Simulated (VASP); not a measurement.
# A single sheet of MoS2: what the settings do to the level below the vacuum, part 4 of 4

Wanted: the error that each setting leaves in the work function or ionisation potential of a single sheet of MoS2.

VASP 6.6.1, plane waves and PAW; the level of theory is named at each step.

So far, highest filled level below the vacuum (eV): step 2 (the base run, PBE) 5.92; step 11 (a lower cutoff, ENCUT 210, PBE) 5.89; step 12 (a lower cutoff, ENCUT 280, PBE) 5.92; step 13 (another smearing width, SIGMA 0.02, PBE) 5.92; step 15 (another level, functional LDA, disp none) 6.17.

## Step 16: Another level, functional PBEsol, disp none

This step: PBEsol, no spin polarisation; plane waves and PAW (S, Mo) (VASP 6.6.1).

File INCAR:

```
SYSTEM = MoS2
PREC = Normal
ENCUT = 350
EDIFF = 1E-06
NELM = 120
ISMEAR = 0
SIGMA = 0.05
LREAL = .FALSE.
ALGO = Normal
GGA = PS
NBANDS = 15
LASPH = .TRUE.
LORBIT = 11
LWAVE = .FALSE.
LCHARG = .FALSE.
KPAR = 4
IDIPOL = 3
LDIPOL = .TRUE.
DIPOL = 0.5 0.5 0.5
LVHAR = .TRUE.
LVACPOTAV = .TRUE.
```

File POSCAR:

```
MoS2
1.0
    3.1600000000      0.0000000000      0.0000000000
   -1.5800000000      2.7366402760      0.0000000000
    0.0000000000      0.0000000000     18.0811500000
S Mo
2 1
Direct
    0.0000000000      0.0000000000      0.5852033750
    0.0000000000      0.0000000000      0.4147966250
    0.6666666670      0.3333333330      0.4998299330
```

File KPOINTS:

```
Automatic mesh
0
Gamma
9 9 1
0 0 0
```

PAW data sets: S and Mo (PBE family, release 64).

Started as:

```bash
> mpirun -np 4 vasp_std
```

Log:

```text
[banner, memory and clock lines left out]
running    4 mpi-ranks, on    1 nodes
[...]
[... a notice as in an earlier step ...]

 LDA part: xc-table for (Slater+PW92), standard interpolation
 POSCAR, INCAR and KPOINTS ok, starting setup
[...]
entering main loop
       N       E                     dE             d eps       ncg     rms          rms(c)
DAV:   1     0.110996291149E+03    0.11100E+03   -0.54024E+03   360   0.671E+02
DAV:   2    -0.138853423934E+02   -0.12488E+03   -0.11688E+03   579   0.169E+02
DAV:   3    -0.246791319973E+02   -0.10794E+02   -0.10668E+02   472   0.598E+01
DAV:   4    -0.248922726106E+02   -0.21314E+00   -0.21293E+00   473   0.983E+00
[...]
DAV:  21    -0.233701280581E+02   -0.49610E-05   -0.18608E-07   320   0.172E-03    0.676E-04
DAV:  22    -0.233701295160E+02   -0.14580E-05   -0.71313E-08   383   0.928E-04    0.554E-04
DAV:  23    -0.233701297302E+02   -0.21413E-06   -0.11133E-08   334   0.429E-04
 [... a notice as in an earlier step ...]

   1 F= -.23370130E+02 E0= -.23370130E+02  d E =-.932264E-15
```

Elapsed: 6 s, on 4 MPI ranks of AMD EPYC 7R43, shared host; peak memory 0.47 GiB; 22 s of CPU time.

OUTCAR, selected parts (step 16):

```text
  Total       -0.3052659     -0.3052659      0.7937352      0.0000000      0.0000000     -0.0000000
  in kB       -3.1279377     -3.1279377      8.1330859      0.0000000      0.0000000     -0.0000000
  external PRESSURE =       0.6257368 kB  Pullay stress =       0.0000000 kB

 POSITION                                       TOTAL-FORCE (eV/Angst)
 -----------------------------------------------------------------------------------
      0.00000      0.00000     10.58115         0.000000     -0.000000      0.229029
      0.00000      0.00000      7.50000         0.000000      0.000000     -0.329632
      1.58000      0.91221      9.03750        -0.000000      0.000000      0.100603
 -----------------------------------------------------------------------------------
    total drift:                                0.000007     -0.000004      0.000023

  FREE ENERGIE OF THE ION-ELECTRON SYSTEM (eV)
  ---------------------------------------------------
  free  energy   TOTEN  =       -23.3701297302 eV

  energy  without entropy=      -23.3701297302  energy(sigma->0) =      -23.37012973

[... 2 parts as in an earlier step ...]

[... 1 further part left out ...]
[key lines of the parts left out:]
E-fermi :  -1.9201
```

The PAW data sets were made with PBE, which is usual practice but a small mismatch for other functionals.

Against the base run its depth below the vacuum changes by +0.04 eV.

## Step 17: Another level, functional RPBE, disp none

This step: RPBE, no spin polarisation; plane waves and PAW (S, Mo) (VASP 6.6.1).

INCAR, as its differences from that of step 16:

```diff
@@ -9,3 +9,3 @@
 ALGO = Normal
-GGA = PS
+GGA = RP
 NBANDS = 15
```

POSCAR is that of step 16.

KPOINTS is that of step 16.

Started as:

```bash
> mpirun -np 4 vasp_std
```

Log:

```text
[... set-up lines as in an earlier step ...]
 entering main loop
       N       E                     dE             d eps       ncg     rms          rms(c)
DAV:   1     0.113473605557E+03    0.11347E+03   -0.53958E+03   360   0.671E+02
DAV:   2    -0.107239951824E+02   -0.12420E+03   -0.11659E+03   580   0.168E+02
DAV:   3    -0.218052224479E+02   -0.11081E+02   -0.10940E+02   472   0.600E+01
DAV:   4    -0.220189397898E+02   -0.21372E+00   -0.21348E+00   487   0.985E+00
[...]
DAV:  20    -0.205463551661E+02   -0.25476E-04   -0.22743E-06   390   0.549E-03    0.268E-03
DAV:  21    -0.205463592578E+02   -0.40917E-05   -0.21804E-07   355   0.282E-03    0.111E-03
DAV:  22    -0.205463599981E+02   -0.74030E-06   -0.50652E-08   348   0.113E-03
 [... a notice as in an earlier step ...]

   1 F= -.20546360E+02 E0= -.20546360E+02  d E =-.285203E-11
```

Wall time 5.8 s (4 MPI ranks); peak memory 0.47 GiB.

From OUTCAR (step 17):

```text
  Total        2.1389192      2.1389192      2.3489463      0.0000000      0.0000000      0.0000000
  in kB       21.9166467     21.9166467     24.0687109      0.0000000      0.0000000      0.0000000
  external PRESSURE =      22.6340014 kB  Pullay stress =       0.0000000 kB

 POSITION                                       TOTAL-FORCE (eV/Angst)
 -----------------------------------------------------------------------------------
      0.00000      0.00000     10.58115         0.000000     -0.000000      0.735959
      0.00000      0.00000      7.50000        -0.000000      0.000000     -0.837835
      1.58000      0.91221      9.03750         0.000000      0.000000      0.101876
 -----------------------------------------------------------------------------------
    total drift:                                0.000007     -0.000004      0.000039

  FREE ENERGIE OF THE ION-ELECTRON SYSTEM (eV)
  ---------------------------------------------------
  free  energy   TOTEN  =       -20.5463599981 eV

  energy  without entropy=      -20.5463599981  energy(sigma->0) =      -20.54636000

[... 2 parts as in an earlier step ...]

[... 1 further part left out ...]
[key lines of the parts left out:]
E-fermi :  -1.8288
```

Against the base run its depth below the vacuum changes by -0.09 eV.

## Step 18: Another level, functional optB88-vdW, disp nonlocal

This step: optB88-vdW, no spin polarisation; plane waves and PAW (S, Mo) (VASP 6.6.1).

INCAR, as its differences from that of step 17:

```diff
@@ -9,5 +9,9 @@
 ALGO = Normal
-GGA = RP
+GGA = BO
+AGGAC = 0
+LUSE_VDW = .TRUE.
+PARAM1 = 0.1833333333
+PARAM2 = 0.22
+LASPH = .TRUE.
 NBANDS = 15
-LASPH = .TRUE.
 LORBIT = 11
```

POSCAR is that of step 17.

KPOINTS is that of step 17.

Started as:

```bash
> mpirun -np 4 vasp_std
```

Log:

```text
[banner, memory and clock lines left out]
running    4 mpi-ranks, on    1 nodes
[...]
|                                                                             |
|               ----> ADVICE to this user running VASP <----                  |
|                                                                             |
|     You have switched on vdW-DFT.                                           |
|     This routine was written and supplied by Jiri Klimes. We recommend      |
|     that you carefully read and cite the following publications:            |
|       J. Klimes, D.R. Bowler, A. Michelides                                 |
|          J. Phys.: Cond Matt. 22 022201 (2010)                              |
|       J. Klimes, D.R. Bowler, A. Michelides                                 |
|          Phys. Rev. B. 83, 195131 (2011)                                    |
|     and references therein.                                                 |
|                                                                             |

 [... a notice as in an earlier step ...]

 LDA part: xc-table for (Slater+PW92), standard interpolation
 POSCAR, INCAR and KPOINTS ok, starting setup
[...]
entering main loop
       N       E                     dE             d eps       ncg     rms          rms(c)
DAV:   1     0.117241993062E+03    0.11724E+03   -0.53540E+03   360   0.670E+02
DAV:   2    -0.566397387016E+01   -0.12291E+03   -0.11545E+03   558   0.166E+02
DAV:   3    -0.172326987552E+02   -0.11569E+02   -0.11421E+02   493   0.611E+01
DAV:   4    -0.174513079247E+02   -0.21861E+00   -0.21835E+00   430   0.100E+01
[...]
DAV:  18    -0.159174434200E+02    0.36174E-04   -0.95157E-06   360   0.291E-02    0.140E-02
DAV:  19    -0.159174137011E+02    0.29719E-04   -0.72010E-06   360   0.225E-02    0.577E-03
DAV:  20    -0.159174127613E+02    0.93978E-06   -0.45096E-06   360   0.167E-02
 [... a notice as in an earlier step ...]

   1 F= -.15917413E+02 E0= -.15917413E+02  d E =-.614749E-15
```

Elapsed: 28 s, on 4 MPI ranks; peak memory 1 GiB.

Parts of OUTCAR (step 18):

```text
  Total        1.7233592      1.7233592      2.4937749      0.0000000      0.0000000      0.0000000
  in kB       17.6585708     17.6585708     25.5527116      0.0000000      0.0000000      0.0000000
  external PRESSURE =      20.2899511 kB  Pullay stress =       0.0000000 kB

 POSITION                                       TOTAL-FORCE (eV/Angst)
 -----------------------------------------------------------------------------------
      0.00000      0.00000     10.58115         0.000000     -0.000000      0.773722
      0.00000      0.00000      7.50000        -0.000000      0.000000     -0.875748
      1.58000      0.91221      9.03750        -0.000000     -0.000000      0.102026
 -----------------------------------------------------------------------------------
    total drift:                               -0.000042      0.000041      0.000447

  FREE ENERGIE OF THE ION-ELECTRON SYSTEM (eV)
  ---------------------------------------------------
  free  energy   TOTEN  =       -15.9174127613 eV

  energy  without entropy=      -15.9174127613  energy(sigma->0) =      -15.91741276

[... 2 parts as in an earlier step ...]

[... 1 further part left out ...]
[key lines of the parts left out:]
E-fermi :  -2.0935
```

Against the base run its depth below the vacuum changes by +0.27 eV.

## Step 19: Another level, functional r2SCAN, disp none

This step: r2SCAN, no spin polarisation; plane waves and PAW (S, Mo) (VASP 6.6.1).

INCAR, as its differences from that of step 18:

```diff
@@ -9,7 +9,3 @@
 ALGO = Normal
-GGA = BO
-AGGAC = 0
-LUSE_VDW = .TRUE.
-PARAM1 = 0.1833333333
-PARAM2 = 0.22
+METAGGA = R2SCAN
 LASPH = .TRUE.
```

POSCAR is that of step 18.

KPOINTS is that of step 18.

Started as:

```bash
> mpirun -np 4 vasp_std
```

Log:

```text
[banner, memory and clock lines left out]
running    4 mpi-ranks, on    1 nodes
[...]
[... a notice as in an earlier step ...]

 LDA part: xc-table for (None), standard interpolation
 POSCAR, INCAR and KPOINTS ok, starting setup
[...]
entering main loop
       N       E                     dE             d eps       ncg     rms          rms(c)
DAV:   1     0.881298592156E+02    0.88130E+02   -0.54733E+03   360   0.676E+02
DAV:   2    -0.379828030970E+02   -0.12611E+03   -0.11842E+03   550   0.171E+02
DAV:   3    -0.491220762727E+02   -0.11139E+02   -0.10992E+02   486   0.611E+01
DAV:   4    -0.493341101863E+02   -0.21203E+00   -0.21160E+00   458   0.988E+00
[...]
DAV:  18    -0.449294102849E+02   -0.31688E-04   -0.24807E-06   458   0.140E-02    0.227E-03
DAV:  19    -0.449294436189E+02   -0.33334E-04   -0.28774E-06   437   0.138E-02    0.905E-04
DAV:  20    -0.449294446003E+02   -0.98141E-06   -0.43967E-07   391   0.692E-03
 [... a notice as in an earlier step ...]

   1 F= -.44929445E+02 E0= -.44929445E+02  d E =-.667320E-17
```

Run time: 17 s. Hardware: 4 MPI ranks; peak memory 0.49 GiB; 67 s of CPU time.

Parts of OUTCAR (step 19):

```text
  Total        1.2325005      1.2325005      1.4307794      0.0000000      0.0000000     -0.0000000
  in kB       12.6289384     12.6289384     14.6606231      0.0000000      0.0000000     -0.0000000
  external PRESSURE =      13.3061666 kB  Pullay stress =       0.0000000 kB

 POSITION                                       TOTAL-FORCE (eV/Angst)
 -----------------------------------------------------------------------------------
      0.00000      0.00000     10.58115         0.000000     -0.000000      0.428209
      0.00000      0.00000      7.50000        -0.000000      0.000000     -0.533208
      1.58000      0.91221      9.03750        -0.000000      0.000000      0.104999
 -----------------------------------------------------------------------------------
    total drift:                               -0.000009      0.000007     -0.000044

  FREE ENERGIE OF THE ION-ELECTRON SYSTEM (eV)
  ---------------------------------------------------
  free  energy   TOTEN  =       -44.9294446003 eV

  energy  without entropy=      -44.9294446003  energy(sigma->0) =      -44.92944460

[... 2 parts as in an earlier step ...]

[... 1 further part left out ...]
[key lines of the parts left out:]
E-fermi :  -2.0196
```

Against the base run its depth below the vacuum changes by +0.20 eV.

## Step 20: Comparing the runs

Times are for 4 MPI ranks of AMD EPYC 7R43, shared host. The series side by side:

```csv
no.,functional,highest filled level below the vacuum (eV),time,memory (GiB)
1,LDA,6.166,4.6 s,0.43
2,PBEsol,5.952,6 s,0.47
3,RPBE,5.823,5.8 s,0.47
4,optB88-vdW,6.188,28 s,1.0
5,r2SCAN,6.113,17 s,0.49
```

## Step 21: With spin orbit coupling

This step: PBE, spin-orbit coupling, no spin polarisation; plane waves and PAW (S, Mo) (VASP 6.6.1).

For heavy elements spin-orbit coupling shifts the highest filled levels.

INCAR, as its differences from that of step 19:

```diff
@@ -9,5 +9,10 @@
 ALGO = Normal
-METAGGA = R2SCAN
+GGA = PE
+LNONCOLLINEAR = .TRUE.
+MAGMOM = 0 0 0 0 0 0 0 0 0
+NBANDS = 30
+GGA_COMPAT = .FALSE.
 LASPH = .TRUE.
-NBANDS = 15
+LSORBIT = .TRUE.
+LMAXMIX = 4
 LORBIT = 11
```

POSCAR is that of step 19.

KPOINTS is that of step 19.

Started as:

```bash
> mpirun -np 4 vasp_ncl
```

Log:

```text
[... set-up lines as in an earlier step ...]
 entering main loop
       N       E                     dE             d eps       ncg     rms          rms(c)
DAV:   1     0.111186466676E+03    0.11119E+03   -0.53486E+03  1140   0.675E+02
DAV:   2    -0.102875841620E+02   -0.12147E+03   -0.11545E+03  1682   0.175E+02
DAV:   3    -0.229945567792E+02   -0.12707E+02   -0.12513E+02  1494   0.634E+01
DAV:   4    -0.233074334944E+02   -0.31288E+00   -0.31135E+00  1388   0.116E+01
[...]
DAV:  22    -0.217893959128E+02   -0.29214E-05   -0.76357E-08   968   0.116E-03    0.526E-04
DAV:  23    -0.217893984848E+02   -0.25720E-05   -0.11768E-07   990   0.130E-03    0.189E-04
DAV:  24    -0.217893990595E+02   -0.57462E-06   -0.25547E-08   856   0.647E-04
 [... a notice as in an earlier step ...]

   1 F= -.21789399E+02 E0= -.21789399E+02  d E =-.998115E-14  mag=    -0.0000    -0.0000     0.0000
```

Run time: 28 s. Hardware: 4 MPI ranks; peak memory 0.96 GiB; 1.8 min of CPU time.

OUTCAR, selected parts (step 21):

```text
  Total        1.3026008      1.3026008      1.8478757     -0.0000000      0.0000000     -0.0000000
  in kB       13.3472283     13.3472283     18.9344410     -0.0000000      0.0000000     -0.0000000
  external PRESSURE =      15.2096325 kB  Pullay stress =       0.0000000 kB

 POSITION                                       TOTAL-FORCE (eV/Angst)
 -----------------------------------------------------------------------------------
      0.00000      0.00000     10.58115        -0.000000      0.000000      0.572621
      0.00000      0.00000      7.50000         0.000000      0.000000     -0.673835
      1.58000      0.91221      9.03750         0.000000     -0.000000      0.101214
 -----------------------------------------------------------------------------------
    total drift:                                0.000006     -0.000004      0.000039

  FREE ENERGIE OF THE ION-ELECTRON SYSTEM (eV)
  ---------------------------------------------------
  free  energy   TOTEN  =       -21.7893990595 eV

  energy  without entropy=      -21.7893990595  energy(sigma->0) =      -21.78939906

 magnetization (x)
# of ion       s       p       d       tot
------------------------------------------
    1       -0.000  -0.000   0.000  -0.000
    2        0.000   0.000   0.000   0.000
    3        0.000  -0.000   0.000  -0.000
--------------------------------------------------
tot         -0.000  -0.000   0.000  -0.000

 magnetization (y)
# of ion       s       p       d       tot
------------------------------------------
    1        0.000   0.000   0.000   0.000
    2        0.000   0.000   0.000   0.000
    3        0.000   0.000   0.000   0.000
--------------------------------------------------
tot          0.000   0.000   0.000   0.000

 magnetization (z)
# of ion       s       p       d       tot
------------------------------------------
    1        0.000  -0.000   0.000  -0.000
    2        0.000   0.000   0.000   0.000
    3        0.000   0.000   0.000   0.000
--------------------------------------------------
tot          0.000  -0.000   0.000   0.000

[... 1 part as in an earlier step ...]

[... 2 further parts left out ...]
[key lines of the parts left out:]
E-fermi :  -1.8468
```

Numbers from this step:

| Quantity | Value |
| --- | --- |
| electronic cycles | 24 |
| free energy (TOTEN) | -21.79 eV |
| Fermi energy | -1.847 eV |
| dipole moment | 0, 0, -2.50e-4 e·Å |
| vacuum levels | 3.784, 3.789 eV |
| ionisation potentials of the upper and lower face | 5.877, 5.882 eV |
| electron affinities of the upper and lower face | 4.246, 4.251 eV |
| highest filled level below the vacuum | 5.877 eV |
| gap on the k-mesh | 1.631 eV |
| least direct gap on the k-mesh | 1.631 eV |

The spin moment in the PAW sphere vanishes on all atoms.

Against the base run its depth below the vacuum changes by -0.04 eV.

## Step 22: All levels side by side

Times are for 4 MPI ranks of AMD EPYC 7R43, shared host. The runs compared:

```csv
no.,run,electronic cycles,bands,irreducible k-points,free energy (TOTEN) (eV),eigenvalues first band,time,memory (GiB)
1,base run,22,15,12,-21.77,1,6.4 s,0.47
2,series over the cutoff,22,15,12,-21.69,1,4.4 s,0.41
3,series over the cutoff,23,15,12,-21.75,1,6 s,0.43
4,series over the smearing,22,15,12,-21.77,1,6 s,0.47
5,series over the smearing,22,15,12,-21.77,1,6 s,0.47
6,with spin orbit coupling,24,30,19,-21.79,7,28 s,0.96
```

## Step 23: All runs together

This step: slab, study of settings, base PBE; plane waves and PAW (VASP 6.6.1).

Derived from the runs above.

This step gave:

```
highest filled level below the vacuum : 5.916 eV
```

Energies of other functionals are not comparable and are left out. All runs:

```csv
change from the base run,level below the vacuum (eV),shift (eV),energy change (meV/atom),core seconds
base,5.916,0,0,25.6
mesh 3 x 3,5.878,-0.037,-14.4,14.4
mesh 6 x 6,5.915,0,0.5,21.6
mesh 12 x 12,5.916,0,0,32
vacuum 5 A,-,-,11,12.8
vacuum 8 A,5.901,-0.015,-0.1,17.6
vacuum 24 A,5.917,0.001,0.1,35.2
cutoff 210 eV,5.892,-0.023,26.7,17.6
cutoff 280 eV,5.915,0,7,24
smearing 0.02 eV,5.916,0,0,24
smearing 0.4 eV,5.916,0,0,24
LDA,6.165,0.25,-,18.4
PBEsol,5.952,0.037,-,24
RPBE,5.823,-0.093,-,23.2
optB88-vdW,6.188,0.272,-,112
r2SCAN,6.113,0.197,-,69.6
spin-orbit coupling,5.877,-0.038,-,112
```

## Step 24: What came out

```
highest filled level below the vacuum : 5.92 eV
```

In words: The base run puts the highest filled level 5.92 eV below the vacuum at the upper face. Among the meshes tried the largest shift is -0.04 eV (mesh 3 x 3, at 0.56 times the cost). Among the vacuum widths the largest shift is -0.01 eV (vacuum 8 A, at 0.69 times the cost). Among the lower cutoffs the largest shift is -0.02 eV (cutoff 210 eV, at 0.69 times the cost). The smearing widths shift it by about 0.01 eV or less. With vacuum 5 A the program printed no vacuum level, so no level is given there, and the line on vacuum widths holds for the others alone. The functionals span 0.36 eV, from RPBE to optB88-vdW. The program warns that it found no field-free region at its default tolerance, also in runs whose level could not be checked against a flat part of the potential; that adds doubt to those levels. The thickness of the slab was not varied, and the small cell can't reconstruct. Costs come from a shared host, and the base run also writes a finer density of states, so small ratios mean little. All runs hold the atoms as cut and share one family of PAW data sets, so relaxation and each functional's own lattice are left out.

[Lines on the potential files, build, host, timing and source positions are cut from VASP's logs without a mark.]

[Logs are printed without paths, hosts, clocks, repeated set-up lines and the standing remarks that a program may print on its own settings, such as how far it seeks lower states.]

[Hosts, paths, dates, database ids (printed as entryN), source tags and the programs' standing remarks are cut or masked in the printed files.]

[In band tables of VASP the shares of atoms and orbitals are scaled to a sum of 1 inside the atoms' spheres.]

[Runs that stopped without an error message from VASP are left out.]
